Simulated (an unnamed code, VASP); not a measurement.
# Cross-check of MoSeS between VASP and the unnamed code

One calculation is typed for both programs; each brings its own data sets. How far apart do they land? Of the first pair: The structure shown is the start of the unnamed-code relaxation below; VASP solves that cell, so the two are compared at the walk's first step.

Method: plane waves, with VASP 6.6.1 beside it; PBE, in the unnamed code.

## Step 1: Set-up

The cell holds 3 atoms: 1 Mo, 1 Se and 1 S. Cell: a = 3.289 Å, b = 3.289 Å, c = 30.142 Å, α = 90.0°, β = 90.0°, γ = 60.0°. As first built, before any earlier steps moved the atoms or strained the cell (in the runner's words): the S of the upper face replaced by Se in a single layer of MoS2. Vacuum lies along c. The height across the vacuum is the one that the program set for its solve, not the one typed.

## Step 2: unnamed code: relaxation, PBE

The unnamed code runs on its default PAW (the set named soft_2) files.

The two programs are compared at the cell with which this relaxation starts, whose forces are those of its first step.

File input.yaml:

```yaml
crystal:
  lattice:
    - [3.28860577, 0.0, 0.0]
    - [1.64430288, 2.84801614, 0.0]
    - [0.0, 0.0, 19.05749833]
  atoms:
    - { symbol: Mo, position: [0.33333333, 0.33333333, 0.5] }
    - { symbol: Se, position: [0.66666667, 0.66666667, 0.58319284] }
    - { symbol: S, position: [0.0, 0.0, 0.41680716] }
  periodic: [true, true, false]
kpoints:
  mp_grid: { grid: [8, 8, 1] }
scf:
  occupations: { method: fermi_dirac, width: 0.05 }
hamiltonian:
  xc: pbe
  pseudopotentials: { kind: paw }
output:
  forces: true
  stress: true
relax:
  f_tol: 0.02
  max_steps: 50
  cell: {}
```

Started as:

```console
> dft run input.yaml --threads 4 --pin off --max-ram 8192MiB --backend cpu --events-out ev --progress --plain --runs-dir out
```

Numbers of over 12 decimals in the logs are rounded to 6 here.

The program printed:

```text
Warning: crystal.periodic: the lattice vector that does not repeat stood 0.000° off the slab's normal, 19.057 Å along it as the deck builds it. The run solves the slab on a vector along the normal, 30.142 Å long, with every atom where it was (on the deck's vector they left 15.89 Å outside them, and the widest stretch free of ions among them is 1.59 Å). A fractional position that the run reports is one of the run's ce [...]
crystal.periodic: the lattice vector that does not repeat stood 0.000° off the slab's normal, 19.057 Å along it as the deck builds it. The run solves the slab on a vector along the normal, 30.142 Å long, with every atom where it was (on the deck's vector they left 15.89 Å outside them, and the widest stretch free of ions among them is 1.59 Å). A fractional position that the run reports is one of the run's cell, which [...]
Engine: dft, x86_64-unknown-linux-gnu
Pseudopotentials: kind: paw
Pseudopotential: Mo, paw, valence charge 14, recommended cutoff 420 eV (normal), Mo.paw
Pseudopotential: Se, paw, valence charge 16, recommended cutoff 420 eV (normal), Se.paw
Pseudopotential: S, paw, valence charge 6, recommended cutoff 420 eV (normal), S.paw
Functional definition: PBE
  parameter kappa = 0.804
  parameter beta = 0.066725
  exchange = pbe_x(kappa = kappa, mu = beta*pi^2/3)
  correlation = pbe_c(beta = beta)
Crystal: 3 atoms, lattice volume = 282.308 Å³
Basis set: ecut = 420 eV, 5609 PW (Γ), exchange–correlation on 48×48×432 points (8 copies of the dense FFT grid, shifted against one another)
Bands: 22, of which v1, the nominal top of the filled ones, is band 18 counted from 1 (17 counted from 0)
Symmetry: 6 space group operations
Space group: P3m1 (ITA 156), of the structure as read, at distance tolerance 6.6e-5 Å
k-points: 10 of 64 (time reversal used)
Non-local potential: Mo, projectors of the file, l = 0: 3, l = 1: 2, l = 2: 2, l = 3: 1
Non-local potential: Se, projectors of the file, l = 0: 2, l = 1: 2, l = 2: 3, l = 3: 1
Non-local potential: S, projectors of the file, l = 0: 2, l = 1: 2, l = 2: 2
PAW form: soft (Blöchl's): semilocal exchange-correlation on the pseudo side does not see the compensation charge
PAW one-centre angular grid: Mo, 590 points (default); XC on 64 Gauss nodes
PAW one-centre angular grid: Se, 590 points (default); XC on 64 Gauss nodes
PAW one-centre angular grid: S, 110 points (default); XC on 64 Gauss nodes
Initial density: superposition of atomic densities (neutral atoms: chi_scale 0, normalization atom), corrected by the library's trained network
Initial wavefunctions: pseudopotential atomic-orbital guess
Functional: x = pbe(κ = 0.804, μ = 0.219515), c = pbe(β = 0.066725)
SCF iter   1: F=—  HF=-11328.576556 eV  |F-HF|=—  |Δ(HF+E_count)|=         —  Δρ=3.28e-3  dr2=1.21e-1  ethr=1.77e-3  ⟨swp⟩=13.7  Hψ=1772  notcnv=0
[...]
preconditioner: auto → LDOS  [insulator: Δε(μ)=0.272 eV  Ē_g=7.518 eV  σ=0.050 eV  W_gap=0.88  n_scr=18 (ndim 8)  ℏωp=9.5 eV  f_vac=0.763  D(μ)=0.69/eV (n_scr^D=6)  ε∞_Penn≈2.6  β→1.0]
SCF iter   2: F=—  HF=-11328.749100 eV  |F-HF|=—  |Δ(HF+E_count)|=   3.14e-3  Δρ=3.27e-3  dr2=1.07e-1  ethr=2.13e-4  ⟨swp⟩=3.6  Hψ=470  notcnv=0
SCF iter   3: F=—  HF=-11328.735783 eV  |F-HF|=—  |Δ(HF+E_count)|=   1.33e-2  Δρ=8.12e-4  dr2=6.55e-3  ethr=2.13e-4  ⟨swp⟩=3.3  Hψ=408  notcnv=0
SCF iter   4: F=—  HF=-11328.734952 eV  |F-HF|=—  |Δ(HF+E_count)|=   8.31e-4  Δρ=1.69e-4  dr2=1.60e-4  ethr=1.82e-5  ⟨swp⟩=3.0  Hψ=400  notcnv=0
SCF iter   5: F=—  HF=-11328.734878 eV  |F-HF|=—  |Δ(HF+E_count)|=   7.44e-5  Δρ=5.27e-5  dr2=1.50e-5  ethr=4.45e-7  ⟨swp⟩=4.3  Hψ=547  notcnv=0
SCF iter   6: F=—  HF=-11328.734879 eV  |F-HF|=—  |Δ(HF+E_count)|=   1.18e-6  Δρ=1.67e-5  dr2=1.48e-6  ethr=4.15e-8  ⟨swp⟩=3.2  Hψ=432  notcnv=0
SCF iter   7: F=-11328.734880 eV  HF=-11328.734880 eV  |F-HF|=9.61e-8  |Δ(HF+E_count)|=   3.47e-7  Δρ=4.43e-6  dr2=3.73e-8  ethr=8.33e-10  ⟨swp⟩=7.8  Hψ=1077  notcnv=0
SCF 2 converged in 7 iterations: F = -11328.734880 eV  dr2 = 3.73e-8
relax step   2: F+E_penalty+E_count = -11328.73487966 eV  Δ(F+E_penalty+E_count) = -1.688e-1 eV  max|allowed force component| = 3.867e-1 eV/Å  Δτ_max = 0.1283 Å  P = -1.861 N/m  Ω = 277.169 Å³  energy of the carried Pulay correction = +1.327e-4 eV  fix = [c, alpha, beta]  reactions: c -0.000 N/m  (7 SCF iters, dr2 threshold 3.00e-7 eV, accepted)
[...]
relax step   3: F+E_penalty+E_count = -11328.74600820 eV  Δ(F+E_penalty+E_count) = -1.113e-2 eV  max|allowed force component| = 3.006e-1 eV/Å  Δτ_max = 0.0202 Å  P = +0.221 N/m  Ω = 272.343 Å³  energy of the carried Pulay correction = +2.594e-4 eV  fix = [c, alpha, beta]  reactions: c +0.000 N/m  (7 SCF iters, dr2 threshold 3.00e-7 eV, accepted)
[...]
relax step   4: F+E_penalty+E_count = -11328.74940418 eV  Δ(F+E_penalty+E_count) = -3.396e-3 eV  max|allowed force component| = 1.695e-2 eV/Å  Δτ_max = 0.0149 Å  P = -0.037 N/m  Ω = 271.631 Å³  energy of the carried Pulay correction = +2.783e-4 eV  fix = [c, alpha, beta]  reactions: c -0.000 N/m  (6 SCF iters, dr2 threshold 3.00e-7 eV, accepted)
[...]
relax step   5: F+E_penalty+E_count = -11328.74912822 eV  Δ(F+E_penalty+E_count) = +2.760e-4 eV  max|allowed force component| = 1.691e-2 eV/Å  Δτ_max = 0.0000 Å  P = -0.037 N/m  Ω = 271.631 Å³  fix = [c, alpha, beta]  reactions: c -0.000 N/m  stress off target by 3.69e-2 N/m on what of the cell is left free  SCF on the basis re-selected at this cell (its energy is not comparable with the rows above)  (7 SCF iters)
basis re-selected at this cell: Δ(F+E_penalty+E_count) = +2.760e-4 eV, ΔP = +0.000 N/m vs the last step (what re-selecting the basis moved, of the pressure what is left beyond the Pulay correction that the steps carried, after the strain that the cell walked since its last selection, with what the two solves' SCF thresholds leave and, on support functions, any second-order correction that the steps lacked; it is no m [...]
SCF converged after 7 iterations
Free energy (F): -11328.749128 eV
Harris-Foulkes:  -11328.749128 eV  (|F-HF|=1.46e-11)
Internal energy: -11328.741849 eV  (E = F + TS)
E sigma→0 (E₀):  -11328.745489 eV
Entropy (-TS):   -0.007279 eV (-2.426 meV/atom)
Fermi energy:    -4.844290 eV
--- Per-component energies (eV) ---
  E_band       = -1097.644853
  E_kinetic    = 665.931679
  E_local      = -81621.645599  (includes V_loc(G=0)·N_el)
  E_nonlocal   = -423.907619
  E_hartree    = 40313.360728
  E_xc         = -384.598488
  E_vxc        = -414.372980  (∫ρ·V_xc dr)
  E_paw        = -5713.081566  (= ΣΔE_a)
  E_vpaw       = 69.628739  (= ΣTr[D̂ρ^β])
  E_aug_tail   = -0.000549  (compensation charges beyond the density's cutoff)
  E_ewald      = 35835.199565
  E_smearing   = -0.007279  (= −TS)
  E_closure    = 0.000000  (closes the sum)
  Σ components = -11328.749128   (vs F -11328.749128, Δ=0.00e0)
--- Forces (eV/Å), atoms counted from 1 ---
  atom   1  Mo    -0.00000000    -0.00000000     0.01691339
  atom   2  Se    -0.00000000     0.00000000    -0.00626611
  atom   3  S      0.00000000     0.00000000    -0.01064717
  max |Σ_I F_I| component: 1.14e-7 eV/Å
--- 2D stress c σ (N/m, compression-positive) ---
       -0.036942       0.000000      -0.000000
        0.000000      -0.036942      -0.000000
       -0.000000      -0.000000      -0.000000
  P = ½ c Tr σ = -0.0369 N/m
--- Relaxed structure (4 steps of the walk, 4 accepted, 1 SCFs on fresh bases) ---
  F+E_penalty+E_count = -11328.74912822 eV   max|allowed force component| = 1.691e-2 eV/Å   (the final SCF, on the basis selected at the relaxed cell)
  cell:  # Å, volume = 271.6315 Å³
    - [3.225821, 2.831638307885547e-9, 0]
    - [1.612910, 2.793643, 0]
    - [0, 0, 30.141790]
  atoms:
    - { symbol: Mo, position: [0.333333, 0.333333, 0.313393] }
    - { symbol: Se, position: [0.666667, 0.666667, 0.372621] }
    - { symbol: S, position: [0, -3.9114309660451176e-19, 0.262378] }
```

It took 7.8 s on 4 threads of Intel Xeon Platinum 8488C (Sapphire Rapids), shared host; peak memory 0.63 GiB.

Reading the cycles: dr2 is the Hartree energy of the density residual (eV), the measure of convergence; HF is the Harris–Foulkes estimate of the energy, which meets the free energy F at convergence.

## Step 3: VASP: single point, PBE, start cell, pair 1

The same cell, functional, mesh and smearing now go to VASP, with its own data sets.

Lines of VASP's logs that name or quote its potential files are left out.

File INCAR:

```
SYSTEM = MoSeS
PREC = Accurate
ENCUT = 400
EDIFF = 1E-06
NELM = 120
ISMEAR = -1
SIGMA = 0.05
LREAL = .FALSE.
ALGO = Normal
GGA = PE
NBANDS = 19
LASPH = .TRUE.
LORBIT = 11
LWAVE = .FALSE.
LCHARG = .FALSE.
ISIF = 2
LDIPOL = .TRUE.
IDIPOL = 3
DIPOL = 0.5 0.5 0.316
LVHAR = .TRUE.
GGA_COMPAT = .FALSE.
EFERMI = MIDGAP
NELMDL = -8
```

File POSCAR:

```
MoSeS
1.0
    3.2886060000      0.0000000000      0.0000000000
    1.6443030000      2.8480160000      0.0000000000
    0.0000000000      0.0000000000     30.1417900000
Mo Se S
1 1 1
Direct
    0.3333332748      0.3333334504      0.3161308270
    0.6666667252      0.6666665496      0.3687304901
    0.0000000000      0.0000000000      0.2635311971
```

File KPOINTS:

```
Automatic mesh
0
Gamma
8 8 1
0 0 0
```

The projector-augmented-wave data sets are Mo_sv, Se and S (PBE family, release 64).

Started as:

```console
> mpirun -np 1 vasp_std
```

The program printed:

```text
[banner, memory and clock lines left out]
running    1 mpi-ranks, on    1 nodes
 distrk:  each k-point on    1 cores,    1 groups
 distr:  one band on    1 cores,    1 groups

 POSCAR found type information on POSCAR MoSeS
 POSCAR found :  3 types and       3 ions
 LDA part: xc-table for (Slater+PW92), standard interpolation
 POSCAR, INCAR and KPOINTS ok, starting setup
 FFT: planning ... GRIDC
 FFT: planning ... GRID_SOFT
 FFT: planning ... GRID
 WAVECAR not read
 entering main loop
       N       E                     dE             d eps       ncg     rms          rms(c)
DAV:   1     0.133000460558E+03    0.13300E+03   -0.11638E+04   540   0.833E+02
DAV:   2    -0.916106818501E+01   -0.14216E+03   -0.13921E+03   542   0.193E+02
DAV:   3    -0.211741465034E+02   -0.12013E+02   -0.11934E+02   525   0.516E+01
DAV:   4    -0.213243178151E+02   -0.15017E+00   -0.14937E+00   519   0.635E+00
DAV:   5    -0.213269862487E+02   -0.26684E-02   -0.26663E-02   477   0.834E-01
DAV:   6    -0.213270725975E+02   -0.86349E-04   -0.86344E-04   519   0.144E-01
DAV:   7    -0.213270765734E+02   -0.39759E-05   -0.39762E-05   480   0.277E-02
DAV:   8    -0.213270767964E+02   -0.22298E-06   -0.22248E-06   535   0.614E-03    0.198E+01
DAV:   9    -0.205686687382E+02    0.75841E+00   -0.14870E+01   389   0.208E+01    0.800E+00
DAV:  10    -0.204068434204E+02    0.16183E+00   -0.11367E+01   406   0.168E+01    0.624E+00
DAV:  11    -0.199590319918E+02    0.44781E+00   -0.22240E+00   392   0.797E+00    0.117E+00
DAV:  12    -0.199625785388E+02   -0.35465E-02   -0.94010E-02   468   0.176E+00    0.743E-01
DAV:  13    -0.199580603662E+02    0.45182E-02   -0.17792E-02   424   0.735E-01    0.253E-01
DAV:  14    -0.199574990431E+02    0.56132E-03   -0.19706E-03   489   0.269E-01    0.640E-02
[...]
DAV:  21    -0.199577907244E+02   -0.40174E-04   -0.16131E-06   392   0.568E-03    0.170E-03
DAV:  22    -0.199578159253E+02   -0.25201E-04   -0.85388E-07   374   0.352E-03    0.846E-04
DAV:  23    -0.199578243220E+02   -0.83967E-05   -0.44459E-07   369   0.173E-03    0.666E-04
DAV:  24    -0.199578300420E+02   -0.57200E-05   -0.13930E-07   320   0.139E-03    0.220E-04
DAV:  25    -0.199578340598E+02   -0.40178E-05   -0.11087E-07   317   0.901E-04    0.273E-04
DAV:  26    -0.199578352278E+02   -0.11681E-05   -0.14206E-08   299   0.501E-04    0.107E-04
DAV:  27    -0.199578366210E+02   -0.13932E-05   -0.31881E-08   313   0.518E-04    0.114E-04
DAV:  28    -0.199578368093E+02   -0.18823E-06   -0.28356E-09   262   0.263E-04
   1 F= -.19957837E+02 E0= -.19951524E+02  d E =-.126258E-01
```

(Part 1 of 2 ends here.)

[Lines on the potential files, build, host, timing and source positions are cut from VASP's logs without a mark.]

[Logs are printed without paths, hosts, clocks, repeated set-up lines and the standing remarks that a program may print on its own settings, such as how far it seeks lower states.]

[Hosts, paths, dates, database ids (printed as entryN), source tags and the programs' standing remarks are cut or masked in the printed files.]

[VASP runs that did not converge can be left out without a line of their own.]
